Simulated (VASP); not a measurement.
# Mo3Os (Pm-3n) in VASP: a series of runs

Runs on Mo3Os. Level: r2SCAN. Tasks: single point.

Program: VASP 6.6.1. These are calculated values, not measurements. Logs are shortened: lines on timing, memory, paths and dates and some standing lists are left out, and cuts for length are marked.

## Step 1: The cell of the first run

It takes space group Pm-3n (No. 223, cubic). Conventional cell: a = 4.970 Å, b = 4.970 Å, c = 4.970 Å, α = 90.00°, β = 90.00°, γ = 90.00°. Mo (site symmetry -4m2) has 10 Mo at 2.49 to 3.04 Å and 4 Os at 2.78 Å within 3.3 Å. Os (site symmetry m-3) has 12 Mo at 2.78 Å within 3.7 Å.

## Step 2: Single point, r2SCAN

POSCAR reads:

```
Mo3Os
1.0
    4.9700911511      0.0000000000      0.0000000000
    0.0000000000      4.9700911511      0.0000000000
    0.0000000000      0.0000000000      4.9700911511
Mo Os
6 2
Direct
    0.2500000000      0.0000000000      0.5000000000
    0.5000000000      0.7500000000      0.0000000000
    0.7500000000      0.0000000000      0.5000000000
    0.5000000000      0.2500000000      0.0000000000
    0.0000000000      0.5000000000      0.7500000000
    0.0000000000      0.5000000000      0.2500000000
    0.0000000000      0.0000000000      0.0000000000
    0.5000000000      0.5000000000      0.5000000000
```

INCAR.step1 reads:

```
SYSTEM = Mo3Os
PREC     = Accurate       ! precision mode
ENCUT    = 520            ! plane-wave cutoff, eV
ISMEAR   = -1             ! smearing method
SIGMA    = 0.1            ! smearing width, eV
LREAL    = .FALSE.        ! projectors in reciprocal space
LASPH    = .TRUE.         ! aspherical terms in the spheres
NELM     = 60             ! most SCF steps
NBANDS   = 60             ! bands
GGA      = PE             ! functional
ALGO     = Normal         ! electronic algorithm
EDIFF    = 1E-4           ! SCF threshold, eV
LWAVE    = .TRUE.         ! write WAVECAR
LCHARG   = .FALSE.        ! write CHGCAR
```

INCAR.step2 reads:

```
SYSTEM = Mo3Os
PREC     = Accurate       ! precision mode
ENCUT    = 520            ! plane-wave cutoff, eV
EDIFF    = 1E-6           ! SCF threshold, eV
ISMEAR   = -1             ! smearing method
SIGMA    = 0.1            ! smearing width, eV
LREAL    = .FALSE.        ! projectors in reciprocal space
LASPH    = .TRUE.         ! aspherical terms in the spheres
NELM     = 60             ! most SCF steps
ALGO     = Normal         ! electronic algorithm
ISIF     = 2              ! what is computed and relaxed
LWAVE    = .FALSE.        ! write WAVECAR
LCHARG   = .TRUE.         ! write CHGCAR
METAGGA  = R2SCAN         ! meta-GGA
LMIXTAU  = .TRUE.       
LELF     = .TRUE.         ! ELF
LVHAR    = .TRUE.       
NBANDS   = 60             ! bands
ISTART   = 1
```

KPOINTS reads:

```
regular mesh
0
G
  7 7 7
  0 0 0
```

Potentials or basis: VASP PAW PBE potentials, release 64 (Mo_sv, Os).

Command:

```sh
$ cat potpaw_PBE.64/Mo_sv/POTCAR potpaw_PBE.64/Os/POTCAR > POTCAR
$ cp INCAR.step1 INCAR
$ mpirun -np 1 vasp_std > vasp.out
$ cp INCAR.step2 INCAR
$ mpirun -np 1 vasp_std > vasp.out
```

OUTCAR:

```text
SYSTEM = Mo3Os
   PREC = Accurate
   ENCUT = 520
   EDIFF = 1E-6
   ISMEAR = -1
   LREAL = .FALSE.
   LASPH = .TRUE.
   NELM = 60
   ISIF = 2
   METAGGA = R2SCAN
   ISTART = 1

 ion  position               nearest neighbor table
   1  0.250  0.000  0.500-   3 2.49   3 2.49   8 2.78   7 2.78   8 2.78   7 2.78   4 3.04   2 3.04
                             4 3.04   5 3.04   5 3.04   6 3.04   6 3.04   2 3.04
   2  0.500  0.750  0.000-   4 2.49   4 2.49   8 2.78   8 2.78   7 2.78   7 2.78   1 3.04   1 3.04
                             3 3.04   5 3.04   6 3.04   5 3.04   6 3.04   3 3.04
   3  0.750  0.000  0.500-   1 2.49   1 2.49   8 2.78   7 2.78   8 2.78   7 2.78   4 3.04   2 3.04
                             4 3.04   5 3.04   5 3.04   6 3.04   6 3.04   2 3.04
   4  0.500  0.250  0.000-   2 2.49   2 2.49   8 2.78   8 2.78   7 2.78   7 2.78   3 3.04   1 3.04
                             3 3.04   5 3.04   6 3.04   5 3.04   6 3.04   1 3.04
   5  0.000  0.500  0.750-   6 2.49   6 2.49   8 2.78   7 2.78   7 2.78   8 2.78   3 3.04   4 3.04
                             1 3.04   3 3.04   1 3.04   2 3.04   4 3.04   2 3.04
   6  0.000  0.500  0.250-   5 2.49   5 2.49   8 2.78   7 2.78   7 2.78   8 2.78   3 3.04   4 3.04
                             1 3.04   3 3.04   1 3.04   2 3.04   4 3.04   2 3.04
   7  0.000  0.000  0.000-   1 2.78   2 2.78   3 2.78   4 2.78   5 2.78   6 2.78   1 2.78   3 2.78
                             5 2.78   6 2.78   2 2.78   4 2.78
   8  0.500  0.500  0.500-   1 2.78   2 2.78   3 2.78   4 2.78   5 2.78   6 2.78   2 2.78   4 2.78
                             1 2.78   3 2.78   5 2.78   6 2.78

  LATTYP: Found a simple cubic cell.
 ALAT       =     4.9700911511

  Lattice vectors:

 A1 = (   4.9700911511,   0.0000000000,   0.0000000000)
 A2 = (   0.0000000000,   4.9700911511,   0.0000000000)
 A3 = (   0.0000000000,   0.0000000000,   4.9700911511)

Analysis of symmetry for initial positions (statically):
=====================================================================
 Subroutine PRICEL returns:
 Original cell was already a primitive cell.

 Routine SETGRP: Setting up the symmetry group for a
 simple cubic supercell.

 Subroutine GETGRP returns: Found 48 space group operations
 (whereof 24 operations were pure point group operations)
 out of a pool of 48 trial point group operations.

The static configuration has the point symmetry T_h .
 The point group associated with its full space group is O_h .

Analysis of symmetry for dynamics (positions and initial velocities):
=====================================================================
 Subroutine PRICEL returns:
 Original cell was already a primitive cell.

 Routine SETGRP: Setting up the symmetry group for a
 simple cubic supercell.

 Subroutine GETGRP returns: Found 48 space group operations
 (whereof 24 operations were pure point group operations)
 out of a pool of 48 trial point group operations.

The dynamic configuration has the point symmetry T_h .
 The point group associated with its full space group is O_h .

 Subroutine INISYM returns: Found 48 space group operations
 (whereof 24 operations are pure point group operations),
 and found     1 'primitive' translations

----------------------------------------------------------------------------------------

                                     Primitive cell

  volume of cell :     122.7702

  direct lattice vectors                    reciprocal lattice vectors
     4.970091151  0.000000000  0.000000000     0.201203553  0.000000000  0.000000000
     0.000000000  4.970091151  0.000000000     0.000000000  0.201203553  0.000000000
     0.000000000  0.000000000  4.970091151     0.000000000  0.000000000  0.201203553

  length of vectors
     4.970091151  4.970091151  4.970091151     0.201203553  0.201203553  0.201203553

  position of ions in fractional coordinates (direct lattice)
     0.250000000  0.000000000  0.500000000
     0.500000000  0.750000000  0.000000000
     0.750000000  0.000000000  0.500000000
     0.500000000  0.250000000  0.000000000
     0.000000000  0.500000000  0.750000000
     0.000000000  0.500000000  0.250000000
     0.000000000  0.000000000  0.000000000
     0.500000000  0.500000000  0.500000000

  ion indices of the primitive-cell ions
   primitive index   ion index
                 1           1
                 2           2
                 3           3
                 4           4
                 5           5
                 6           6
                 7           7
                 8           8

----------------------------------------------------------------------------------------

 KPOINTS: regular mesh

Automatic generation of k-mesh.
 Grid dimensions read from file:
 generate k-points for:    7    7    7

 Generating k-lattice:

  Cartesian coordinates                     Fractional coordinates (reciprocal lattice)
     0.028743365  0.000000000  0.000000000     0.142857143  0.000000000  0.000000000
     0.000000000  0.028743365  0.000000000     0.000000000  0.142857143  0.000000000
     0.000000000  0.000000000  0.028743365     0.000000000  0.000000000  0.142857143

  Length of vectors
     0.028743365  0.028743365  0.028743365

  Shift w.r.t. Gamma in fractional coordinates (k-lattice)
     0.000000000  0.000000000  0.000000000

 Subroutine IBZKPT returns following result:
 ===========================================

 Found     20 irreducible k-points:

 Following reciprocal coordinates:
            Coordinates               Weight
  0.000000  0.000000  0.000000      1.000000
  0.142857  0.000000  0.000000      6.000000
  0.285714  0.000000  0.000000      6.000000
  0.428571  0.000000  0.000000      6.000000
  0.142857  0.142857  0.000000     12.000000
  0.285714  0.142857  0.000000     24.000000
[... 12 lines left out ...]
  0.428571  0.428571  0.285714     24.000000
  0.428571  0.428571  0.428571      8.000000
   k-points           NKPTS =     20   k-points in BZ     NKDIM =     20   number of bands    NBANDS=     60
   number of dos      NEDOS =    301   number of ions     NIONS =      8
   total plane-waves  NPLWV =  64000
   dimension x,y,z NGX =    40 NGY =   40 NGZ =   40
   dimension x,y,z NGXF=    80 NGYF=   80 NGZF=   80
   ions per type =               6   2
   NGX,Y,Z   is equivalent  to a cutoff of  13.38, 13.38, 13.38 a.u.
   NGXF,Y,Z  is equivalent  to a cutoff of  26.76, 26.76, 26.76 a.u.
 SYSTEM =  Mo3Os
   PREC   = accura    normal or accurate (medium, high low for compatibility)
   ISTART =      1    job   : 0-new  1-cont  2-samecut
   ICHARG =      0    charge: 1-file 2-atom 10-const
   ISPIN  =      1    spin polarized calculation?
   LNONCOLLINEAR =      F non collinear calculations
   LSORBIT =      F    spin-orbit coupling
   LASPH  =      T    aspherical Exc in radial PAW
   ENCUT  =  520.0 eV  38.22 Ry    6.18 a.u.   9.24  9.24  9.24*2*pi/ulx,y,z
   NELM   =     60;   NELMIN=  2; NELMDL=  0     # of ELM steps
   EDIFF  = 0.1E-05   stopping-criterion for ELM
   LREAL  =      F    real-space projection
   EDIFFG = 0.1E-04   stopping-criterion for IOM
   NSW    =      0    number of steps for IOM
   IBRION =     -1    ionic relax: 0-MD 1-quasi-New 2-CG
   NFREE  =      0    steps in history (QN), initial steepest desc. (CG)
   ISIF   =      2    stress and relaxation
   ISYM   =      2    0-nonsym 1-usesym 2-fastsym
   POTIM  = 0.5000    time-step for ionic-motion
   TEBEG  =    0.0;   TEEND  =   0.0 temperature during run
   PSTRESS=    0.0 pullay stress
   NELECT =     100.0000    total number of electrons
   NUPDOWN=      -1.0000    fix difference up-down
   EMIN   =  10.00;   EMAX   =-10.00  energy-range for DOS
   EFERMI =   0.00;   METHOD = LEGACY
   ISMEAR =    -1;   SIGMA  =   0.10  broadening in eV -4-tet -1-fermi 0-gaus
   EFERMI_NEDOS =   21; number of points for ismear=-14 and -15
   IALGO  =     38    algorithm
   IMIX   =      4    mixing-type and parameters
     AMIX     =   0.40;   BMIX     =  1.00
     AMIX_MAG =   1.60;   BMIX_MAG =  1.00
  volume/ion in A,a.u.               =      15.35       103.56
  Fermi-wavevector in a.u.,A,eV,Ry     =   1.528893  2.889189 31.803814  2.337514
  Thomas-Fermi vector in A             =   2.636589
   LORBIT       =      0    0 simple, 1 ext, 2 COOP (PROOUT), +10 PAW based schemes
   METAGGA = R2SCAN    functional components
   LHFCALC =     F    Hartree Fock is set to
   AEXX    =    0.0000 exact exchange contribution
   IVDW    =     0    specifies the selected vdW correction
   LEPSILON=     F    determine dielectric tensor
   LRPA    =     F    only Hartree local field effects (RPA)
 non-spin polarized calculation
  energy-cutoff  :      520.00
  volume of cell :      122.77
 maximum number of plane-waves:      3323
 NGX is ok and might be reduce to    40
   NGX = 19   NGY = 19   NGZ = 19

 number of electron     100.0000013 magnetization

 Free energy of the ion-electron system (eV)
  ---------------------------------------------------
  ext. energy  EPLUGINS =         0.00000000
  ---------------------------------------------------
  free energy    TOTEN  =      -262.61184211 eV

  energy without entropy =     -262.37732797  energy(sigma->0) =     -262.49458504

 E-fermi :  11.6172     XC(G=0): -14.7443

 val. band max:       11.5271642490   @ k =   0.1429   0.0000   0.0000
 cond. band min:      11.6203625479   @ k =   0.4286   0.4286   0.4286
 fundamental gap:      0.0931982988
 Fermi energy:        11.6172087333

 k-point     1 :       0.0000    0.0000    0.0000
  band No.  band energies     occupation
      1     -51.6388      2.00000
      2     -51.5357      2.00000
      3     -51.5357      2.00000
      4     -51.2329      2.00000
      5     -51.2329      2.00000
      6     -51.2329      2.00000
[... 52 lines left out ...]
     59      13.9773      0.00000
     60      14.8185      0.00000

 k-point     2 :       0.1429    0.0000    0.0000
  band No.  band energies     occupation
      1     -51.6303      2.00000
      2     -51.5394      2.00000
      3     -51.5245      2.00000
      4     -51.2497      2.00000
      5     -51.2329      2.00000
      6     -51.2329      2.00000
[... 1131 lines left out ...]
      4     -51.3688      2.00000
      5     -51.3688      2.00000
      6     -51.3605      2.00000
[... 52 lines left out ...]
     59      13.4785      0.00000
     60      13.8232      0.00000

------------------------ aborting loop because EDIFF is reached ----------------------------------------

  FORCE on cell =-STRESS in cart. coord.  units (eV):
  Direction    XX          YY          ZZ          XY          YZ          ZX
  --------------------------------------------------------------------------------------
  -------------------------------------------------------------------------------------
  Total        0.7546277      0.7546277      0.7546277     -0.0000000      0.0000000      0.0000000
  in kB        9.8480506      9.8480506      9.8480506     -0.0000000      0.0000000      0.0000000
  external PRESSURE =       9.8480506 kB  Pullay stress =       0.0000000 kB

 VOLUME and BASIS-vectors are now :
 -----------------------------------------------------------------------------
  energy-cutoff  :      520.00
  volume of cell :      122.77
      direct lattice vectors                 reciprocal lattice vectors
     4.970091151  0.000000000  0.000000000     0.201203553  0.000000000  0.000000000
     0.000000000  4.970091151  0.000000000     0.000000000  0.201203553  0.000000000
     0.000000000  0.000000000  4.970091151     0.000000000  0.000000000  0.201203553

 POSITION                                       TOTAL-FORCE (eV/Angst)
 -----------------------------------------------------------------------------------
      1.24252      0.00000      2.48505         0.000000      0.000000      0.000000
      2.48505      3.72757      0.00000         0.000000     -0.000000      0.000000
      3.72757      0.00000      2.48505        -0.000000     -0.000000     -0.000000
      2.48505      1.24252      0.00000        -0.000000     -0.000000     -0.000000
      0.00000      2.48505      3.72757         0.000000      0.000000      0.000000
      0.00000      2.48505      1.24252        -0.000000     -0.000000     -0.000000
      0.00000      0.00000      0.00000        -0.000000     -0.000000     -0.000000
      2.48505      2.48505      2.48505        -0.000000     -0.000000     -0.000000
 -----------------------------------------------------------------------------------
    total drift:                                0.000000     -0.000000      0.000000

  FREE ENERGIE OF THE ION-ELECTRON SYSTEM (eV)
  ---------------------------------------------------
  free  energy   TOTEN  =      -262.6118421057 eV

  energy  without entropy=     -262.3773279720  energy(sigma->0) =     -262.49458504
```

Wall time 10 min (1 thread of Intel Xeon 8259CL, shared host); peak memory 0.32 GiB.

What came out:

* Free energy: -262.6118 eV
* Pressure: 1.0 GPa
* Band gap on the k mesh: zero (bands 50 and 51 overlap by 0.65 eV)

Caveat: the PAW data sets were made with another functional, which shifts forces and pressure a little; spin-orbit coupling is left out, which moves the levels of the heavy elements.

## Step 3: Single point, r2SCAN

Edit POSCAR of step 2 so:

```diff
@@ -2,5 +2,5 @@
 1.0
-    4.9700911511      0.0000000000      0.0000000000
-    0.0000000000      4.9700911511      0.0000000000
-    0.0000000000      0.0000000000      4.9700911511
+    4.9700911500      0.0000000000      0.0000000000
+    0.0000000000      4.9700911500      0.0000000000
+    0.0000000000      0.0000000000      4.9700911500
 Mo Os
```

INCAR.step1 reads:

```
SYSTEM = Mo3Os
PREC = Accurate
ENCUT = 520
ISMEAR = -1
SIGMA = 0.1
LREAL = .False.
LASPH = .True.
NELM = 60
NBANDS = 60
GGA = PE
ALGO = Normal
EDIFF = 1E-4
LWAVE = .True.
LCHARG = .False.
```

INCAR.step2 reads:

```
SYSTEM = Mo3Os
PREC = Accurate
ENCUT = 520
EDIFF = 1E-6
ISMEAR = -1
SIGMA = 0.1
LREAL = .False.
LASPH = .True.
NELM = 60
ALGO = Normal
ISIF = 2
LWAVE = .False.
LCHARG = .False.
METAGGA = R2SCAN
LMIXTAU = .True.
NBANDS = 60
ISTART = 1
```

KPOINTS reads:

```
Automatic mesh
0
Gamma
  7 7 7
  0 0 0
```

Potentials or basis: VASP PAW PBE potentials, release 64 (Mo_sv, Os).

Command:

```sh
$ cat potpaw_PBE.64/Mo_sv/POTCAR potpaw_PBE.64/Os/POTCAR > POTCAR
$ cp INCAR.step1 INCAR
$ mpirun -np 1 vasp_std > vasp.out
$ cp INCAR.step2 INCAR
$ mpirun -np 1 vasp_std > vasp.out
```

Run time: 12 min. Hardware: 1 thread of Intel Xeon 8259CL, shared host; peak memory 0.33 GiB.

The run converged. Its results:

| Quantity | Value |
| --- | --- |
| Free energy | -262.6118 eV |
| Pressure | 1.0 GPa |
| Band gap on the k mesh | zero (bands 50 and 51 overlap by 0.65 eV) |

Levels at points of the mesh, in eV from the Fermi level:
| k point | band 46 | band 47 | band 48 | band 49 | band 50 | band 51 | band 52 | band 53 | band 54 | band 55 |
| --- | --- | --- | --- | --- | --- | --- | --- | --- | --- | --- |
| (0.00, 0.00, 0.00) | -2.22 | -1.58 | -1.58 | -1.58 | 0.51 | 0.51 | 0.59 | 0.59 | 0.59 | 1.14 |

Caveat: the PAW data sets were made with another functional, which shifts forces and pressure a little; spin-orbit coupling is left out, which moves the levels of the heavy elements.

## Step 4: Single point, r2SCAN

This run uses another cell than the first one, of 15.65 Å³/atom.

Edit POSCAR of step 3 so:

```diff
@@ -2,5 +2,5 @@
 1.0
-    4.9700911500      0.0000000000      0.0000000000
-    0.0000000000      4.9700911500      0.0000000000
-    0.0000000000      0.0000000000      4.9700911500
+    5.0030066200      0.0000000000      0.0000000000
+    0.0000000000      5.0030066200      0.0000000000
+    0.0000000000      0.0000000000      5.0030066200
 Mo Os
```

INCAR.step1 reads:

```
PREC     = Accurate       # precision mode
ENCUT    = 520            # plane-wave cutoff, eV
ISMEAR   = -1             # smearing method
SIGMA    = 0.1            # smearing width, eV
LREAL    = F              # projectors in reciprocal space
LASPH    = T              # aspherical terms in the spheres
NELM     = 100            # most SCF steps
NBANDS   = 60             # bands
GGA      = PE             # functional
ALGO     = Normal         # electronic algorithm
EDIFF    = 1E-4           # SCF threshold, eV
LWAVE    = T              # write WAVECAR
LCHARG   = F              # write CHGCAR
```

INCAR.step2 reads:

```
PREC     = Accurate       # precision mode
ENCUT    = 520            # plane-wave cutoff, eV
EDIFF    = 1E-6           # SCF threshold, eV
ISMEAR   = -1             # smearing method
SIGMA    = 0.1            # smearing width, eV
LREAL    = F              # projectors in reciprocal space
LASPH    = T              # aspherical terms in the spheres
NELM     = 100            # most SCF steps
ALGO     = Normal         # electronic algorithm
ISIF     = 2              # what is computed and relaxed
LWAVE    = F              # write WAVECAR
LCHARG   = F              # write CHGCAR
METAGGA  = R2SCAN         # meta-GGA
LMIXTAU  = T            
NBANDS   = 60             # bands
ISTART   = 1
```

KPOINTS reads:

```
Automatic mesh
0
Gamma
  7 7 7
```

Command:

```sh
$ cat potpaw_PBE.64/Mo_sv/POTCAR potpaw_PBE.64/Os/POTCAR > POTCAR
$ cp INCAR.step1 INCAR
$ mpirun -np 1 vasp_std > vasp.out
$ cp INCAR.step2 INCAR
$ mpirun -np 1 vasp_std > vasp.out
```

Wall time 13 min (1 thread of Intel Xeon 8259CL, shared host); peak memory 0.33 GiB.

Results (log left out):

```yaml
Free_energy: -262.5816 eV
Pressure: -4.9 GPa
Band_gap_on_the_k_mesh: zero (bands 50 and 51 overlap by 0.61 eV)
```

Levels at points of the mesh, in eV from the Fermi level:
| k point | band 47 | band 48 | band 49 | band 50 | band 51 | band 52 | band 53 | band 54 |
| --- | --- | --- | --- | --- | --- | --- | --- | --- |
| (0.00, 0.00, 0.00) | -1.59 | -1.59 | -1.59 | 0.49 | 0.49 | 0.57 | 0.57 | 0.57 |

Caveat: the cell stands under tension; the PAW data sets were made with another functional, which shifts forces and pressure a little; spin-orbit coupling is left out, which moves the levels of the heavy elements.

The gap in the log of VASP goes by the Fermi energy; the results here count the filled bands.